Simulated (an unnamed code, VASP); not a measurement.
**Cross-check of Al62NO92 (amorphous Al2O3) between VASP and the unnamed code**

Wanted: the spread between two codes on one cell, functional and k mesh. Of the first pair: The structure shown is the start of the unnamed-code relaxation below; VASP solves that cell, so the two are compared at the walk's first step.

Calculated with the unnamed code; plane waves, with VASP 6.6.1 beside it; PBE.

## Step 1: The starting structure

The cell holds 155 atoms: 62 Al, 92 O and 1 N. Cell: a = 12.482 Å, b = 12.482 Å, c = 12.482 Å, α = 90.0°, β = 90.0°, γ = 90.0°. It derives from Al2O3 (amorphous Al2O3). As first built, before any earlier steps moved the atoms or strained the cell (in the runner's words): 155 atoms (62 Al, 93 O) placed at random at 2.7 g/cm^3, melted at 5000 K for 10 ps at fixed volume with the Morse and Coulomb pair potential with partial charges (Pedone, Malavasi, Menziani, Cormack and Segre, J. Phys. Chem. B 110, 11780 (2006)). Quenched from 5000 K to 300 K at 20 K/ps and fixed volume, held 5 ps, then minimised at fixed cell. Nearest the centre at fractional (0.826, 0.927, 0.144): N155 at 0.00 Å, Al36 at 1.81 Å, Al25 at 1.85 Å, Al18 at 1.86 Å, O130 at 2.70 Å, O92 at 2.79 Å, O128 at 2.81 Å, O144 at 2.93 Å.

## Step 2: unnamed code: relaxation, PBE

The unnamed code runs on its default PAW (the set named soft_2) files.

The two programs are compared at the cell with which this relaxation starts, whose forces are those of its first step.

input.yaml

```yaml
crystal:
  lattice:
    - [12.4819, 0.0, 0.0]
    - [0.0, 12.4819, 0.0]
    - [0.0, 0.0, 12.4819]
  atoms:
    - { symbol: Al, position: [0.30609, 0.6718, 0.01711] }
    - { symbol: Al, position: [0.85513, 0.92893, 0.46572] }
    - { symbol: Al, position: [0.19115, 0.59044, 0.81294] }
    - { symbol: Al, position: [0.4377, 0.87774, 0.52973] }
    - { symbol: Al, position: [0.03033, 0.75476, 0.6901] }
    - { symbol: Al, position: [0.56497, 0.34836, 0.94817] }
    - { symbol: Al, position: [0.94435, 0.84363, 0.90001] }
    - { symbol: Al, position: [0.05798, 0.58237, 0.48744] }
    - { symbol: Al, position: [0.25977, 0.24448, 0.41763] }
    - { symbol: Al, position: [0.82446, 0.22333, 0.2329] }
    - { symbol: Al, position: [0.42894, 0.92616, 0.25997] }
    - { symbol: Al, position: [0.63069, 0.70351, 0.57716] }
    - { symbol: Al, position: [0.18955, 0.06246, 0.18651] }
    - { symbol: Al, position: [0.20408, 0.22028, 0.97983] }
    - { symbol: Al, position: [0.44825, 0.43373, 0.4968] }
    - { symbol: Al, position: [0.07549, 0.31655, 0.56523] }
    - { symbol: Al, position: [0.32079, 0.0111, 0.97308] }
    - { symbol: Al, position: [0.94003, 0.02116, 0.16351], spin: 0.6 }
    - { symbol: Al, position: [0.18916, 0.85201, 0.53036] }
    - { symbol: Al, position: [0.78964, 0.87815, 0.73863] }
    - { symbol: Al, position: [0.61164, 0.54608, 0.35168] }
    - { symbol: Al, position: [0.58615, 0.72809, 0.7855] }
    - { symbol: Al, position: [0.62793, 0.30712, 0.34836] }
    - { symbol: Al, position: [0.40337, 0.65878, 0.24319] }
    - { symbol: Al, position: [0.74523, 0.93153, 0.01964], spin: 0.6 }
    - { symbol: Al, position: [0.27214, 0.00544, 0.39422] }
    - { symbol: Al, position: [0.04421, 0.16731, 0.76417] }
    - { symbol: Al, position: [0.4653, 0.19744, 0.47811] }
    - { symbol: Al, position: [0.08841, 0.4262, 0.28973] }
    - { symbol: Al, position: [0.23808, 0.1118, 0.61783] }
    - { symbol: Al, position: [0.40915, 0.18137, 0.82141] }
    - { symbol: Al, position: [0.86065, 0.47585, 0.37115] }
[... 3 lines left out ...]
    - { symbol: Al, position: [0.83644, 0.81565, 0.2353], spin: 0.6 }
[... 18 lines left out ...]
    - { symbol: Al, position: [0.60595, 0.77775, 0.17073] }
    - { symbol: Al, position: [0.8179, 0.37646, 0.00652] }
    - { symbol: Al, position: [0.07295, 0.0332, 0.96396] }
    - { symbol: Al, position: [0.54439, 0.32963, 0.68873] }
    - { symbol: Al, position: [0.41581, 0.56936, 0.65954] }
    - { symbol: Al, position: [0.06916, 0.86205, 0.29505] }
    - { symbol: Al, position: [0.24355, 0.32474, 0.18583] }
    - { symbol: Al, position: [0.49156, 0.83715, 0.98553] }
    - { symbol: O, position: [0.05405, 0.57551, 0.05965] }
    - { symbol: O, position: [0.11969, 0.5539, 0.34372] }
    - { symbol: O, position: [0.55841, 0.97362, 0.25391] }
    - { symbol: O, position: [0.44607, 0.95394, 0.64247] }
    - { symbol: O, position: [0.90054, 0.34607, 0.89184] }
    - { symbol: O, position: [0.72964, 0.20041, 0.79341] }
    - { symbol: O, position: [0.77132, 0.27558, 0.35514] }
    - { symbol: O, position: [0.57285, 0.8296, 0.51417] }
    - { symbol: O, position: [0.32509, 0.7878, 0.5495] }
    - { symbol: O, position: [0.3823, 0.56196, 0.51382] }
    - { symbol: O, position: [0.29217, 0.63394, 0.15431] }
    - { symbol: O, position: [0.92772, 0.09079, 0.73403] }
    - { symbol: O, position: [0.80079, 0.26248, 0.0959] }
    - { symbol: O, position: [0.64652, 0.64505, 0.12084] }
    - { symbol: O, position: [0.71316, 0.00493, 0.75076] }
    - { symbol: O, position: [0.49535, 0.30225, 0.82488] }
    - { symbol: O, position: [0.24371, 0.56639, 0.94758] }
    - { symbol: O, position: [0.80745, 0.88819, 0.90071] }
    - { symbol: O, position: [0.10912, 0.08354, 0.67043] }
    - { symbol: O, position: [0.30418, 0.58584, 0.73314] }
    - { symbol: O, position: [0.39905, 0.92254, 0.40037] }
    - { symbol: O, position: [0.82054, 0.49283, 0.07598] }
    - { symbol: O, position: [0.06888, 0.97566, 0.20808] }
    - { symbol: O, position: [0.86264, 0.43119, 0.71875] }
    - { symbol: O, position: [0.87103, 0.6888, 0.18078] }
    - { symbol: O, position: [0.61615, 0.66016, 0.43265] }
    - { symbol: O, position: [0.15967, 0.11179, 0.34511] }
    - { symbol: O, position: [0.52433, 0.66234, 0.67001] }
    - { symbol: O, position: [0.14098, 0.73111, 0.78285] }
    - { symbol: O, position: [0.92762, 0.86572, 0.33287] }
[... 9 lines left out ...]
    - { symbol: "N", position: [0.82631, 0.92745, 0.14379], spin: 0.6 }
[... 45 lines left out ...]
    - { symbol: O, position: [0.45297, 0.69635, 0.01768] }
    - { symbol: O, position: [0.30406, 0.67665, 0.34224] }
    - { symbol: O, position: [0.81895, 0.41081, 0.49769] }
    - { symbol: O, position: [0.70012, 0.3813, 0.91834] }
    - { symbol: O, position: [0.60421, 0.35667, 0.22319] }
    - { symbol: O, position: [0.07768, 0.50914, 0.81279] }
    - { symbol: O, position: [0.74517, 0.60198, 0.5896] }
    - { symbol: O, position: [0.32905, 0.1556, 0.93962] }
magnetization:
  spin_polarized: true
kpoints:
  mp_grid: { grid: [1, 1, 1] }
hamiltonian:
  xc: pbe
scf:
  occupations: { method: fermi_dirac, width: 0.025 }
  lower_state_search: "off"
output:
  forces: true
  eigenvalues: true
relax:
  f_tol: 0.05
  max_steps: 90
```

Launch:

```console
$ dft run input.yaml --threads 8 --pin off --max-ram 15872MiB --backend cpu --events-out ev --progress --plain --runs-dir out
```

Numbers of over 12 decimals in the logs are rounded to 6 here.

Output:

```text
Engine: dft, aarch64-unknown-linux-gnu
Pseudopotentials: kind: paw
Pseudopotential: Al, paw, valence charge 3, recommended cutoff 420 eV (normal), Al.paw
Pseudopotential: O, paw, valence charge 6, recommended cutoff 420 eV (normal), O.paw
Pseudopotential: N, paw, valence charge 5, recommended cutoff 420 eV (normal), N.paw
Functional definition: PBE
  parameter kappa = 0.804
  parameter beta = 0.066725
  exchange = pbe_x(kappa = kappa, mu = beta*pi^2/3)
  correlation = pbe_c(beta = beta)
Crystal: 155 atoms, lattice volume = 1944.653 Å³
Basis set: ecut = 420 eV, 38089 PW (Γ), exchange–correlation on 180×180×180 points (8 copies of the dense FFT grid, shifted against one another)
Bands: 528, of which v1, the nominal top of the filled ones, is band 372 counted from 1 (371 counted from 0)
Symmetry: 1 space group operations
Space group: P1 (ITA 1), of the structure as read, at distance tolerance 1.2e-4 Å
Magnetic group: BNS 1.1 (UNI 1), of the structure as read, at distance tolerance 1.2e-4 Å
k-points: 1
Non-local potential: Al, projectors of the file, l = 0: 2, l = 1: 2, l = 2: 1
Non-local potential: O, projectors of the file, l = 0: 2, l = 1: 2, l = 2: 1
Non-local potential: N, projectors of the file, l = 0: 2, l = 1: 2, l = 2: 1
PAW form: soft (Blöchl's): semilocal exchange-correlation on the pseudo side does not see the compensation charge
PAW one-centre angular grid: Al, 110 points (default); XC on 64 Gauss nodes
PAW one-centre angular grid: O, 110 points (default); XC on 64 Gauss nodes
PAW one-centre angular grid: N, 110 points (default); XC on 64 Gauss nodes
Initial density: superposition of atomic densities (chi_scale 0.1, normalization cell, long waves kept (reshape's long-wave potential 0.29 eV rms))
Starting moments: Σ|m| = 2.4 μB on 4 of 155 sites
Initial wavefunctions: pseudopotential atomic-orbital guess
Functional: x = pbe(κ = 0.804, μ = 0.219515), c = pbe(β = 0.066725)
SCF iter   1: F=—  HF=-86209.450317 eV  |F-HF|=—  |Δ(HF+E_count)|=         —  Δρ=6.15e-2 (↑5.98e-2 ↓6.15e-2)  dr2=3.18e2  dr2_m=3.13e-1  M=0.002 μB ∫|m|=0.293 μB  β_m=0.30  ethr=3.10e-3  ⟨swp⟩=6.0  Hψ=4541  notcnv=0  defer=96
preconditioner: auto → Resta (q_TF=auto, 2.324 Å⁻¹)  ε∞=2.9  [insulator: Δε(μ)=5.066 eV  Ē_g=16.437 eV  σ=0.025 eV  W_gap=0.67  n_scr=436 (ndim 8)  ℏωp=23.0 eV  f_vac=0.028  D(μ)=29.42/eV (n_scr^D=146)  ε∞_Penn≈2.9]
spin=Collinear: Resta preconditioning applied to the charge; magnetization (m = ρ↑ − ρ↓) channel mixes plain (no charge-response kernel on spin).
SCF iter   2: F=—  HF=-86136.326798 eV  |F-HF|=—  |Δ(HF+E_count)|=    7.31e1  Δρ=2.71e-2 (↑2.61e-2 ↓2.71e-2)  dr2=6.97e1  dr2_m=1.41e-1  M=0.163 μB ∫|m|=0.387 μB  β_m=0.30  ethr=3.10e-3  ⟨swp⟩=3.0  Hψ=1981  notcnv=0  defer=298
preconditioner: auto → Kerker (q_TF=auto, 2.324 Å⁻¹)  [metal: Δε(μ)=0.017 eV  Ē_g=15.589 eV  σ=0.025 eV  W_gap=0.16  n_scr=436 (ndim 8)  ℏωp=23.0 eV  f_vac=0.032  D(μ)=23.82/eV (n_scr^D=92)]
spin=Collinear: Kerker preconditioning applied to the charge; magnetization (m = ρ↑ − ρ↓) channel mixes plain (no charge-response kernel on spin).
SCF iter   3: F=—  HF=-86122.528139 eV  |F-HF|=—  |Δ(HF+E_count)|=    1.38e1  Δρ=1.83e-2 (↑1.64e-2 ↓1.83e-2)  dr2=1.46e1  dr2_m=2.35e-1  M=0.997 μB ∫|m|=1.262 μB  β_m=0.30  ethr=3.10e-3  ⟨swp⟩=2.5  Hψ=1684  notcnv=0  defer=298
SCF iter   4: F=—  HF=-86121.420795 eV  |F-HF|=—  |Δ(HF+E_count)|=    1.11e0  Δρ=1.31e-2 (↑1.18e-2 ↓1.31e-2)  dr2=7.95e0  dr2_m=1.39e-1  M=1.000 μB ∫|m|=1.092 μB  β_m=0.30  ethr=1.96e-3  ⟨swp⟩=1.5  Hψ=1217  notcnv=0  defer=298
SCF iter   5: F=—  HF=-86121.276438 eV  |F-HF|=—  |Δ(HF+E_count)|=   1.44e-1  Δρ=1.22e-2 (↑6.16e-3 ↓1.22e-2)  dr2=9.28e0  dr2_m=2.03e-1  M=0.501 μB ∫|m|=0.656 μB  β_m=0.30  ethr=1.07e-3  ⟨swp⟩=2.5  Hψ=1335  notcnv=0  defer=298
SCF iter   6: F=—  HF=-86120.942737 eV  |F-HF|=—  |Δ(HF+E_count)|=   3.34e-1  Δρ=4.07e-3 (↑3.12e-3 ↓4.07e-3)  dr2=8.18e-1  dr2_m=1.42e-1  M=1.000 μB ∫|m|=1.076 μB  β_m=0.30  ethr=1.07e-3  ⟨swp⟩=2.0  Hψ=1513  notcnv=0  defer=298
SCF iter   7: F=—  HF=-86121.149460 eV  |F-HF|=—  |Δ(HF+E_count)|=   2.07e-1  Δρ=4.02e-3 (↑2.35e-3 ↓4.02e-3)  dr2=8.18e-1  dr2_m=9.41e-2  M=1.000 μB ∫|m|=1.063 μB  β_m=0.30  ethr=1.10e-4  ⟨swp⟩=2.0  Hψ=1332  notcnv=0  defer=298
SCF iter   8: F=—  HF=-86121.242744 eV  |F-HF|=—  |Δ(HF+E_count)|=   9.33e-2  Δρ=2.89e-3 (↑1.45e-3 ↓2.89e-3)  dr2=4.77e-1  dr2_m=5.13e-2  M=1.000 μB ∫|m|=1.062 μB  β_m=0.30  ethr=1.10e-4  ⟨swp⟩=2.0  Hψ=1332  notcnv=0  defer=298
SCF iter   9: F=—  HF=-86121.271767 eV  |F-HF|=—  |Δ(HF+E_count)|=   2.90e-2  Δρ=2.17e-3 (↑9.66e-4 ↓2.17e-3)  dr2=2.52e-1  dr2_m=2.75e-2  M=1.000 μB ∫|m|=1.062 μB  β_m=0.30  ethr=6.42e-5  ⟨swp⟩=3.0  Hψ=1344  notcnv=0  defer=298
Mixer restart at iter 9: flushing history
[...]
- { symbol: Al, position: [0.768028, 0.465124, 0.620482] }
    - { symbol: Al, position: [0.668691, 0.822816, 0.410942] }
    - { symbol: Al, position: [0.188583, 0.645681, 0.259077] }
    - { symbol: Al, position: [0.650239, 0.089330, 0.846825] }
    - { symbol: Al, position: [0.855717, 0.668031, 0.527602] }
    - { symbol: Al, position: [0.996694, 1.000041, 0.623329] }
    - { symbol: Al, position: [0.607462, 0.778518, 0.170613] }
    - { symbol: Al, position: [0.817630, 0.375276, 0.00633676] }
    - { symbol: Al, position: [0.075565, 0.034446, 0.963288] }
    - { symbol: Al, position: [0.544234, 0.329324, 0.688549] }
    - { symbol: Al, position: [0.415778, 0.568866, 0.659475] }
    - { symbol: Al, position: [0.069098, 0.863069, 0.296810] }
    - { symbol: Al, position: [0.241799, 0.326707, 0.184366] }
    - { symbol: Al, position: [0.489130, 0.835783, 0.985354] }
    - { symbol: O, position: [0.054094, 0.580439, 0.054927] }
    - { symbol: O, position: [0.119279, 0.555424, 0.343372] }
    - { symbol: O, position: [0.559668, 0.972512, 0.253102] }
    - { symbol: O, position: [0.445408, 0.954631, 0.642169] }
    - { symbol: O, position: [0.900591, 0.345534, 0.891660] }
    - { symbol: O, position: [0.729632, 0.200230, 0.792547] }
    - { symbol: O, position: [0.770988, 0.275036, 0.354565] }
    - { symbol: O, position: [0.572655, 0.829467, 0.514784] }
    - { symbol: O, position: [0.325455, 0.787993, 0.549913] }
    - { symbol: O, position: [0.382133, 0.561679, 0.513852] }
    - { symbol: O, position: [0.291765, 0.634173, 0.154940] }
    - { symbol: O, position: [0.927988, 0.090881, 0.733614] }
    - { symbol: O, position: [0.800090, 0.261356, 0.095438] }
    - { symbol: O, position: [0.647504, 0.645066, 0.120764] }
    - { symbol: O, position: [0.712385, 0.00527864, 0.747727] }
    - { symbol: O, position: [0.495734, 0.301809, 0.824941] }
    - { symbol: O, position: [0.244033, 0.565902, 0.947100] }
    - { symbol: O, position: [0.805161, 0.889145, 0.897152] }
    - { symbol: O, position: [0.109263, 0.084039, 0.669220] }
    - { symbol: O, position: [0.303869, 0.585393, 0.732631] }
    - { symbol: O, position: [0.400057, 0.922647, 0.400003] }
    - { symbol: O, position: [0.820777, 0.491409, 0.076196] }
    - { symbol: O, position: [0.069631, 0.977104, 0.210313] }
    - { symbol: O, position: [0.862523, 0.430809, 0.718663] }
[...]
- { symbol: N, position: [0.830955, 0.923206, 0.139796] }
[...]
- { symbol: O, position: [0.451983, 0.694909, 0.017405] }
    - { symbol: O, position: [0.304946, 0.677486, 0.342655] }
    - { symbol: O, position: [0.818567, 0.410470, 0.497583] }
    - { symbol: O, position: [0.700061, 0.380453, 0.918223] }
    - { symbol: O, position: [0.603057, 0.356200, 0.223718] }
    - { symbol: O, position: [0.077419, 0.509068, 0.813885] }
    - { symbol: O, position: [0.745086, 0.601346, 0.590572] }
    - { symbol: O, position: [0.329771, 0.156355, 0.939722] }
```

Wall time 5.4 min (8 threads of Arm Neoverse V1, shared host); peak memory 5.1 GiB.

In the SCF lines HF is the Harris–Foulkes energy and dr2 the Hartree energy of the density residual, in eV; the loop may stop once dr2 is under the threshold and the program's other checks hold. Hψ counts applications of the Hamiltonian.

## Step 3: VASP: single point, PBE, start cell, pair 1

The same cell, functional, mesh and smearing now go to VASP, with its own data sets.

Lines of VASP's logs that name or quote its potential files are left out.

INCAR

```
SYSTEM = Al62NO92
PREC = Accurate
ENCUT = 520
EDIFF = 1E-06
NELM = 200
ISMEAR = -1
SIGMA = 0.025
LREAL = Auto
ALGO = Normal
GGA = PE
NBANDS = 480
ISPIN = 2
MAGMOM = -0 0 -0 -0 0 0 0 -0 0 -0 0 0 0 -0 0 -0 -0 -0 0 0 -0 0 -0 -0 -0 0 -0 0 -0 -0 -0 0 0 0 -0 -0 0 -0 -0 -0 0 0 0 -0 -0 0 -0 -0 0 -0 -0 0 0 0 -0 0 0 0 -0 0 0 -0 0.02 0 0 0 -0 0 0 0 0 0 -0 -0 0 0 0 -0 0 0 0 0 0 0 0 0 -0 0 0 0 0 0 0 0 -0 0 0 -0 0 0 0 0 0 0 -0 0 0 0.02 0 0 0 0 -0 0 -0 0 0 0 -0 0 0 -0 0 -0 -0 0 0 0.01 0 0.02 0 0 0 -0 0 0 0 0.13 0 0 0 0 0 0 0 0 0 -0 0 0 0 0 0 0 0.5
LORBIT = 11
LWAVE = .FALSE.
LCHARG = .FALSE.
ISIF = 2
LASPH = .TRUE.
GGA_COMPAT = .FALSE.
```

POSCAR

```
Al62NO92
1.0
   12.4819000000      0.0000000000      0.0000000000
    0.0000000000     12.4819000000      0.0000000000
    0.0000000000      0.0000000000     12.4819000000
Al O N
62 92 1
Direct
    0.3060912201      0.6717967617      0.0171127793
    0.8551262228      0.9289290893      0.4657223660
[... 4 atom lines left out ...]
    0.9443514209      0.8436295756      0.9000072104
[... 2 atom lines left out ...]
    0.8244578149      0.2233313838      0.2328972352
    0.4289411067      0.9261570754      0.2599684343
[... 1 atom line left out ...]
    0.1895464633      0.0624584398      0.1865100666
[... 4 atom lines left out ...]
    0.9400331680      0.0211586377      0.1635087607
[... 1 atom line left out ...]
    0.7896393978      0.8781515635      0.7386295356
[... 4 atom lines left out ...]
    0.7452310946      0.9315328596      0.0196364336
[... 9 atom lines left out ...]
    0.6433315441      0.0594300547      0.3201676027
    0.8364431697      0.8156530656      0.2353007154
[... 1 atom line left out ...]
    0.6802810470      0.1739879345      0.0795632075
    0.0215912642      0.1258462253      0.3876493162
[... 4 atom lines left out ...]
    0.7730073146      0.5835009093      0.1636289347
[... 3 atom lines left out ...]
    0.0004486496      0.6897908171      0.1074515899
[... 1 atom line left out ...]
    0.6690327594      0.8236806896      0.4102981117
[... 1 atom line left out ...]
    0.6510627388      0.0896738477      0.8493017890
[... 2 atom lines left out ...]
    0.6059494148      0.7777501823      0.1707272130
[... 1 atom line left out ...]
    0.0729536369      0.0332000737      0.9639638196
[... 2 atom lines left out ...]
    0.0691561381      0.8620482459      0.2950512342
[... 1 atom line left out ...]
    0.4915597786      0.8371481906      0.9855310490
[... 2 atom lines left out ...]
    0.5584085756      0.9736177986      0.2539116641
[... 3 atom lines left out ...]
    0.7713168668      0.2755830442      0.3551382402
[... 5 atom lines left out ...]
    0.8007915462      0.2624760653      0.0958988616
    0.6465201612      0.6450540382      0.1208389748
    0.7131606566      0.0049271345      0.7507590992
[... 2 atom lines left out ...]
    0.8074491864      0.8881900993      0.9007122313
[... 4 atom lines left out ...]
    0.0688837437      0.9756607568      0.2080772959
[... 1 atom line left out ...]
    0.8710292504      0.6887973786      0.1807817720
[... 4 atom lines left out ...]
    0.9276231984      0.8657175590      0.3328659900
[... 4 atom lines left out ...]
    0.1942492729      0.0186429951      0.0399378300
[... 1 atom line left out ...]
    0.9313325696      0.1311819515      0.2654323460
[... 5 atom lines left out ...]
    0.7940217435      0.7883895881      0.4801192126
    0.9714466548      0.0230413639      0.4751359969
[... 1 atom line left out ...]
    0.7123915430      0.1281695896      0.2131085812
[... 7 atom lines left out ...]
    0.4712583821      0.7833422796      0.2230990474
    0.0702697506      0.9213581266      0.8757881412
[... 10 atom lines left out ...]
    0.7010711510      0.7921390173      0.2733798540
[... 1 atom line left out ...]
    0.9574423766      0.0589093007      0.0331279693
[... 2 atom lines left out ...]
    0.6957594597      0.0624103702      0.9863081742
    0.0898420913      0.7410330158      0.2193175718
[... 3 atom lines left out ...]
    0.9756287104      0.7912577412      0.0203975356
[... 1 atom line left out ...]
    0.9191309015      0.8001265833      0.7663416627
[... 2 atom lines left out ...]
    0.7271409000      0.9686025365      0.4010527243
    0.6254416395      0.8504875059      0.0492633333
[... 10 atom lines left out ...]
    0.8263084947      0.9274469432      0.1437922111
```

KPOINTS

```
Automatic mesh
0
Gamma
1 1 1
0 0 0
```

Potentials, in the order of the species: Al, O and N (PBE family, release 64).

Launch:

```console
$ export OMP_NUM_THREADS=3
$ mpirun -np 1 vasp_gam
```

Output:

```text
[banner, memory and clock lines left out]
running    1 mpi-ranks, on    1 nodes
[...]
Offloading initialized ...    1 GPUs detected
[...]
LDA part: xc-table for (Slater+PW92), standard interpolation
 POSCAR, INCAR and KPOINTS ok, starting setup
[...]
entering main loop
       N       E                     dE             d eps       ncg     rms          rms(c)
DAV:   1     0.635662630848E+04    0.63566E+04   -0.42560E+05  1960   0.150E+03
DAV:   2    -0.692042808032E+03   -0.70487E+04   -0.68020E+04  2376   0.355E+02
DAV:   3    -0.129617393709E+04   -0.60413E+03   -0.59936E+03  2256   0.110E+02
DAV:   4    -0.130830990240E+04   -0.12136E+02   -0.12083E+02  2272   0.170E+01
[...]
DAV:  19    -0.113620096222E+04    0.10356E-05   -0.11702E-05  2392   0.101E-02    0.677E-03
DAV:  20    -0.113620096117E+04    0.10441E-05   -0.31153E-06  1704   0.514E-03    0.336E-03
DAV:  21    -0.113620096110E+04    0.79413E-07   -0.14973E-06  1544   0.252E-03
   1 F= -.11362010E+04 E0= -.11362003E+04  d E =-.124451E-02  mag=     0.9965
```

Parts of OUTCAR (step 3):

```text
  Total      -31.1451694    -20.6385037    -12.4482231      2.1764349    -10.7858113     -9.3383581
[...]
15        0.341   0.424   0.000   0.765
   16        0.332   0.409   0.000   0.741
   17        0.342   0.419   0.000   0.761
   18        0.357   0.441   0.000   0.798
   19        0.317   0.387   0.000   0.703
   20        0.304   0.362   0.000   0.666
   21        0.337   0.406   0.000   0.742
   22        0.344   0.433   0.000   0.778
   23        0.342   0.417   0.000   0.759
   24        0.344   0.429   0.000   0.774
   25        0.346   0.422   0.000   0.769
   26        0.303   0.381   0.000   0.684
   27        0.346   0.435   0.000   0.781
   28        0.341   0.424   0.000   0.765
[...]
--------------------------------------------------
tot        164.385 360.307   0.000 524.692

 magnetization (x)
# of ion       s       p       d       tot
------------------------------------------
    1       -0.000  -0.000   0.000  -0.000
    2        0.000   0.000   0.000   0.000
    3       -0.000  -0.000   0.000  -0.000
    4       -0.000  -0.000   0.000  -0.000
    5        0.000   0.000   0.000   0.000
    6        0.000   0.000   0.000   0.000
    7       -0.000   0.000   0.000  -0.000
    8       -0.000  -0.000   0.000  -0.000
    9        0.000   0.000   0.000   0.000
   10       -0.000  -0.000   0.000  -0.000
   11       -0.000   0.000   0.000   0.000
   12        0.000   0.000   0.000   0.000
   13        0.000   0.000   0.000   0.000
[...]
--------------------------------------------------
tot          0.010   0.682   0.000   0.692

[... 2 further parts left out ...]
[key lines of the parts left out:]
E-fermi :   2.9614
```

The run ends at a pressure of -1.76 GPa, with forces up to 0.93 eV/Å.

[end of part 1 of 2]

[Lines on the potential files, build, host, timing and source positions are cut from VASP's logs without a mark.]

[Logs are printed without paths, hosts, clocks, repeated set-up lines and the standing remarks that a program may print on its own settings, such as how far it seeks lower states.]

[Hosts, paths, dates, database ids (printed as entryN), source tags and the programs' standing remarks are cut or masked in the printed files.]

[VASP runs that did not converge can be left out without a line of their own.]
